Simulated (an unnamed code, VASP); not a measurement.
## Cross-check of AlP between VASP and the unnamed code

Aim: how closely do two programs agree when they are given the same cell, functional and k mesh? The cell is taken from a series of runs on this material, whose earlier steps may have relaxed, scaled, displaced or heated it; both programs get it as it stands.

Method: plane waves, with VASP 6.6.1 beside it; PBE, in the unnamed code.

### 1. The structure

The structure is cubic, space group F-43m (No. 216). Conventional cell: a = 5.598 Å, b = 5.598 Å, c = 5.598 Å, α = 90.00°, β = 90.00°, γ = 90.00°. Nearest to Al lie 4 P at 2.42 Å. Nearest to P lie 4 Al at 2.42 Å. Farther neighbours are not listed.

### 2. The unnamed code: zone-centre phonons, PBE

The unnamed code runs on its default PAW (the set named soft_2) files.

Second derivatives magnify differences that forces hide, and they need a tight electronic threshold.

Input file input.yaml:

```yaml
crystal:
  lattice:
    - [0.0, 2.7990392007, 2.7990392007]
    - [2.7990392007, 0.0, 2.7990392007]
    - [2.7990392007, 2.7990392007, 0.0]
  atoms:
    - { symbol: Al, position: [0.0, 0.0, 0.0] }
    - { symbol: P, position: [0.25, 0.25, 0.25] }
kpoints:
  mp_grid: { grid: [8, 8, 8] }
hamiltonian:
  xc: pbe
scf:
  occupations: { method: fixed }
output:
  eigenvalues: true
phonons:
  method: dfpt
  dielectric: true
  rigid_motions: translations
  qmesh: [4, 4, 4]
  temperatures: { t_max: 1000, t_step: 50 }
  qpath:
    path:
      - [[0.0, 0.0, 0.0], [-0.5, -0.5, 0.0], [-0.375, -0.375, 0.25]]
      - [[-0.375, 0.0, 0.375], [0.0, 0.0, 0.0], [0.0, 0.0, 0.5], [-0.5, -0.25, 0.25], [-0.5, -0.5, 0.0]]
    npoints: 10
```

Started as:

```sh
$ dft run input.yaml --threads 2 --pin off --max-ram 5120MiB --backend cpu --events-out ev --progress --plain --runs-dir out
```

Numbers of over 12 decimals in the logs are rounded to 6 here.

Output:

```text
Warning: phonons: the dynamical matrix that this run interpolates holds no multipole term above the dipole-dipole one, and a site of this crystal is no centre of inversion, so its interpolated transverse optical and acoustic branches and sound speeds can stay off near Gamma, and the density of states and the thermodynamics with them. What a run solves at a wave vector of phonons.qpoints, Gamma apart, where the deck admits one, is free of this, and under fd what a larger phonons.supercell samples
Engine: dft, x86_64-unknown-linux-gnu
Pseudopotentials: kind: paw
Pseudopotential: Al, paw, valence charge 3, recommended cutoff 420 eV (normal), Al.paw
Pseudopotential: P, paw, valence charge 5, recommended cutoff 420 eV (normal), P.paw
Functional definition: PBE
  parameter kappa = 0.804
  parameter beta = 0.066725
  exchange = pbe_x(kappa = kappa, mu = beta*pi^2/3)
  correlation = pbe_c(beta = beta)
Crystal: 2 atoms, lattice volume = 43.859 Å³
Basis set: ecut = 420 eV, 869 PW (Γ), exchange–correlation on 54×54×54 points (8 copies of the dense FFT grid, shifted against one another)
Bands: 8, of which v1, the nominal top of the filled ones, is band 4 counted from 1 (3 counted from 0)
Symmetry: 24 space group operations
k-points: 95 of 512 (irreducible under 4 space group operations, time reversal used)
Non-local potential: Al, projectors of the file, l = 0: 2, l = 1: 2, l = 2: 1
Non-local potential: P, projectors of the file, l = 0: 2, l = 1: 2, l = 2: 2
PAW form: soft (Blöchl's): semilocal exchange-correlation on the pseudo side does not see the compensation charge
PAW one-centre angular grid: Al, 110 points (default); XC on 64 Gauss nodes
PAW one-centre angular grid: P, 110 points (default); XC on 64 Gauss nodes
Initial density: superposition of atomic densities (neutral atoms: chi_scale 0, normalization atom), corrected by the library's trained network
Initial wavefunctions: pseudopotential atomic-orbital guess
Functional: x = pbe(κ = 0.804, μ = 0.219515), c = pbe(β = 0.066725)
SCF iter   1: F=—  HF=-1294.418905 eV  |F-HF|=—  |Δ(HF+E_count)|=         —  Δρ=1.49e-3  dr2=1.74e-3  ethr=1.77e-3  ⟨swp⟩=5.5  Hψ=5542  notcnv=0  defer=176
preconditioner: auto → none  [insulator: Δε(μ)=1.700 eV  Ē_g=9.608 eV  n_scr=8 (ndim 8)  ℏωp=15.9 eV  f_vac=0.000  ε∞_Penn≈3.7]
SCF iter   2: F=—  HF=-1294.418454 eV  |F-HF|=—  |Δ(HF+E_count)|=   4.51e-4  Δρ=4.50e-4  dr2=8.17e-5  ethr=2.18e-5  ⟨swp⟩=2.6  Hψ=2029  notcnv=0  defer=186
SCF iter   3: F=—  HF=-1294.418517 eV  |F-HF|=—  |Δ(HF+E_count)|=   6.29e-5  Δρ=1.91e-4  dr2=1.28e-5  ethr=1.02e-6  ⟨swp⟩=2.2  Hψ=1055  notcnv=0  defer=180
SCF iter   4: F=—  HF=-1294.418531 eV  |F-HF|=—  |Δ(HF+E_count)|=   1.45e-5  Δρ=1.63e-5  dr2=1.98e-7  ethr=1.60e-7  ⟨swp⟩=2.7  Hψ=1208  notcnv=0  defer=153
SCF iter   5: F=—  HF=-1294.418530 eV  |F-HF|=—  |Δ(HF+E_count)|=   1.08e-6  Δρ=4.16e-6  dr2=8.29e-9  ethr=2.48e-9  ⟨swp⟩=2.1  Hψ=1158  notcnv=0  defer=125
SCF iter   6: F=—  HF=-1294.418530 eV  |F-HF|=—  |Δ(HF+E_count)|=   4.28e-9  Δρ=8.85e-7  dr2=5.18e-10  ethr=1.04e-10  ⟨swp⟩=2.3  Hψ=1151  notcnv=0  defer=125
SCF iter   7: F=-1294.418530 eV  HF=-1294.418530 eV  |F-HF|=1.57e-11  |Δ(HF+E_count)|=  9.82e-11  Δρ=2.01e-7  dr2=2.54e-11  ethr=1.25e-12  ⟨swp⟩=10.1  Hψ=5788  notcnv=0
SCF 1 converged in 7 iterations: F = -1294.418530 eV  dr2 = 2.54e-11
  greatest PAW one-centre occupation: 0.779 electrons in one spin orbital (limit 2), on the P atom at site 1 (counted from 0), in its partial waves of l = 0
DFPT response loops at Γ: preconditioner auto → none (the input reference at scf.mixing.eps_inf says where Resta's filter doesn't serve); β = 0.50; Broyden in place of MSR1
── the response to a field inside a basis, on 8×8×8 k-points: an SCF that follows is theirs, and a resumed run solves both again ──
Bands: 5, of which v1, the nominal top of the filled ones, is band 4 counted from 1 (3 counted from 0)
k-points: 60 of 512 (irreducible under 6 space group operations, time reversal used)
Initial density: handed on by an earlier stage of this run
Initial wavefunctions: pseudopotential atomic-orbital guess (no wavefunctions were taken with the density)
Eigensolver: Dense (60 Hₖ)
SCF iter   1: F=—  HF=-1294.419137 eV  |F-HF|=—  |Δ(HF+E_count)|=         —  Δρ=4.88e-5  dr2=1.08e-6  ethr=1.00e-1
preconditioner: auto → none  [insulator: Δε(μ)=1.901 eV  Ē_g=7.549 eV  n_scr=8 (ndim 8)  ℏωp=15.9 eV  f_vac=0.000  ε∞_Penn≈5.4]
SCF iter   2: F=-1294.419137 eV  HF=-1294.419137 eV  |F-HF|=1.51e-7  |Δ(HF+E_count)|=   1.28e-7  Δρ=2.21e-5  dr2=7.48e-8  ethr=1.35e-8
SCF 1 converged in 2 iterations: F = -1294.419137 eV  dr2 = 7.48e-8
DFPT response loops at Γ: mixed as the last ones told, above
WARN: field response: ε∞ stands inside a basis, on 8×8×8 points; the force constants stand on the 8×8×8 k-mesh, whose period is 12.81 times the interband length at k = (0.0000, 0.0000, 0.0000), direct gap 2.678 eV, under 14: take them and everything formed from them as unconverged, and compare with a denser kpoints.mp_grid
NSCF: frozen V_eff on 29 k-points
NSCF: frozen V_eff on 576 k-points
DFPT response loops at q = (0, 0, 0.25) (fractional): mixed as the last ones told, above
NSCF: frozen V_eff on 300 k-points
[...]
Harris-Foulkes:  -1294.418530 eV  (|F-HF|=1.57e-11)
Internal energy: -1294.418530 eV  (E = F + TS)
E sigma→0 (E₀):  -1294.418530 eV
Fermi energy:    4.348351 eV
--- Per-component energies (eV) ---
  E_band       = 0.645048
  E_kinetic    = 91.619563
  E_local      = -87.723776  (includes V_loc(G=0)·N_el)
  E_nonlocal   = 44.027811
  E_hartree    = 26.376230
  E_xc         = -100.617643
  E_vxc        = -88.865710  (∫ρ·V_xc dr)
  E_paw        = -1036.671212  (= ΣΔE_a)
  E_vpaw       = -11.165333  (= ΣTr[D̂ρ^β])
  E_aug_tail   = 0.000001  (compensation charges beyond the density's cutoff)
  E_ewald      = -231.429504
  E_smearing   = -0.000000  (= −TS)
  E_closure    = 0.000000  (closes the sum)
  Σ components = -1294.418530   (vs F -1294.418530, Δ=0.00e0)
--- Band table (eV; the first three rows and the last of 95) ---
  k-point 0: bands = ["-6.7387", "4.3484", "4.3484", "4.3484", "7.0259", "8.8047", "8.8047", "8.8047"]
  k-point 1: bands = ["-6.5810", "3.1449", "4.2109", "4.2109", "7.5990", "9.0677", "9.0677", "9.1664"]
  k-point 2: bands = ["-6.1404", "1.3050", "3.9350", "3.9350", "7.3686", "9.3818", "9.3818", "10.8147"]
  k-point 94: bands = ["-4.6123", "-0.3814", "1.4513", "1.7776", "8.6566", "9.9128", "10.4420", "10.4671"]
--- Phonons (Γ-DFPT): 2 representative perturbations + reference, on 95 of 512 k-points (Σ response iterations 6) ---
  k mesh reduced under 4 symmetry operations, with k and −k counted as one. Each operation leaves every solved perturbation unchanged. A smaller set is not considered because the run solves the response to a homogeneous field
  ASR residual: 1.721e-4 → 0.000e0 eV/Å²; symmetrization residual: 6.192e-7 eV/Å²
  ASR residual per site (eV/Å²): 3.70e-5 1.72e-4
  Γ frequencies (cm⁻¹): 0.00 0.00 0.00 402.06 402.06 402.06
  ε∞ (high-frequency dielectric tensor):
        8.238440    -0.000000     0.000000
       -0.000000     8.238440     0.000000
        0.000000     0.000000     8.238440
  ε⁰ (static dielectric tensor: ions relaxed, cell fixed):
       10.733115     0.000000     0.000000
        0.000000    10.733115     0.000000
        0.000000     0.000000    10.733115
  ε⁰ − ε∞ (ionic part):
        2.494675     0.000000    -0.000000
        0.000000     2.494675     0.000000
       -0.000000     0.000000     2.494675
  softest optical mode at Γ: 402.06 cm⁻¹; the repairs (sum rule, projections) moved no ω² at Γ by more than (1.24 cm⁻¹)²
  Born effective charges Z* (e; rows j = field, columns β = displacement):
    site 0:
         2.27664   -0.00000   -0.00000
         0.00000    2.27664    0.00000
        -0.00000    0.00000    2.27664
    site 1:
        -2.27664    0.00000    0.00000
        -0.00000   -2.27664   -0.00000
         0.00000   -0.00000   -2.27664
  Z* charge neutrality: 3.296e-4 e pre-enforcement
  solved inside a basis spanned on kpoints, on 8×8×8 k-points, its susceptibility summed on 12×12×12: ε∞ is read to err by 2.3e-2, Z* by 7.7e-3 e (field_mesh: kpoints solves on kpoints); Z* is corrected for what the basis lacks
  optical modes at Γ without the LO–TO term, one row a degenerate level:
      ω (cm⁻¹)  modes    IR ((D/Å)²/amu)
        402.06      3            24.8773
  optical modes at Γ + LO–TO along q̂ = [1.0000, 0.0000, 0.0000]:
      ω (cm⁻¹)  modes    IR ((D/Å)²/amu)
        402.06      2            16.5849
        458.91      1             8.2924
  optical modes at Γ + LO–TO along q̂ = [0.0000, 1.0000, 0.0000]:
      ω (cm⁻¹)  modes    IR ((D/Å)²/amu)
        402.06      2            16.5849
        458.91      1             8.2924
  optical modes at Γ + LO–TO along q̂ = [0.0000, 0.0000, 1.0000]:
      ω (cm⁻¹)  modes    IR ((D/Å)²/amu)
        402.06      2            16.5849
        458.91      1             8.2924
--- Phonons (arbitrary-q DFPT): 8 irreducible q on the 4×4×4 mesh ---
  q = [0.0000, 0.0000, 0.0000] (star 1, of the zone-centre solve; hermiticity 1.44e-7, symmetrization 6.22e-16): -0.00 -0.00 0.00 402.06 402.06 402.06
  q = [0.0000, 0.0000, 0.2500] (star 8, 2 solved perturbations on 288 of 512 k-point pairs; hermiticity 9.76e-8, symmetrization 5.09e-15): 88.85 88.85 197.59 390.04 390.04 430.68
  q = [0.0000, 0.0000, -0.5000] (star 4, 2 solved perturbations on 150 of 512 k-point pairs; hermiticity 2.74e-8, symmetrization 6.14e-15): 113.70 113.70 324.42 362.94 383.87 383.87
  q = [0.0000, 0.2500, 0.2500] (star 6, 4 solved perturbations in 528 linear systems a pass and spin channel, the states on 164 of 512 k-point pairs; hermiticity 4.45e-8, symmetrization 3.68e-15): 121.27 121.27 201.50 377.97 377.97 438.33
  q = [0.0000, 0.2500, -0.5000] (star 24, 4 solved perturbations in 1600 linear systems a pass and spin channel, the states on 512 of 512 k-point pairs; hermiticity 3.88e-8, symmetrization 1.95e-15): 141.66 181.48 279.57 360.86 370.78 393.57
  q = [0.0000, 0.2500, -0.2500] (star 12, 4 solved perturbations in 904 linear systems a pass and spin channel, the states on 288 of 512 k-point pairs; hermiticity 4.65e-8, symmetrization 5.74e-15): 129.09 178.06 249.89 364.08 376.48 402.94
  q = [0.0000, -0.5000, -0.5000] (star 3, 4 solved perturbations in 308 linear systems a pass and spin channel, the states on 95 of 512 k-point pairs; hermiticity 7.20e-8, symmetrization 4.49e-15): 153.36 153.36 328.05 364.79 364.79 385.14
  q = [0.2500, -0.5000, -0.2500] (star 6, 4 solved perturbations in 502 linear systems a pass and spin channel, the states on 164 of 512 k-point pairs; hermiticity 4.32e-8, symmetrization 1.41e-14): 178.38 199.16 297.60 331.40 367.64 384.04
  sum rule: each row above includes the acoustic sum rule's correction from the zone centre's row sums; it moved no ω² by more than (1.23 cm⁻¹)²
  mesh force constants: q→R imaginary residual 1.58e-18; ASR residual 1.721e-4 → 0.000e0 eV/Å²; symmetrization residual 5.329e-15 eV/Å²
  interpolated dispersion: 63 rows × 6 modes
  density of states and harmonic sums: on the 20×20×20 q-mesh, interpolated from the force constants of a 4×4×4 supercell (with the dipole–dipole term)
  largest difference from the sums on the solved wave vectors: F 9.72e-3 eV, S 1.37e-5 and C_V 4.00e-6 eV/K
  zero-point energy: 0.104949 eV/cell   skipped modes (ω ≤ 0): 3   left out of the sums: 6.25e-5 of the cell's modes: C_V's classical limit lies that fraction below 3 k_B per atom; for a crystal, a wire or a layer, F and S can be off by more, and a phonons.interpolated_qmesh denser along its periods is the remedy for the sampling
[key lines of the parts left out:]
SCF converged after 7 iterations
Free energy (F): -1294.418530 eV
```

The job ended after 1.9 min (2 threads of Intel Xeon Platinum 8375C at 2.90GHz (Ice Lake), shared host).

[end of part 1 of 2]

[Lines on the potential files, build, host, timing and source positions are cut from VASP's logs without a mark.]

[Logs are printed without paths, hosts, clocks, repeated set-up lines and the standing remarks that a program may print on its own settings, such as how far it seeks lower states.]

[Hosts, paths, dates, database ids (printed as entryN), source tags and the programs' standing remarks are cut or masked in the printed files.]

[VASP runs that did not converge can be left out without a line of their own.]
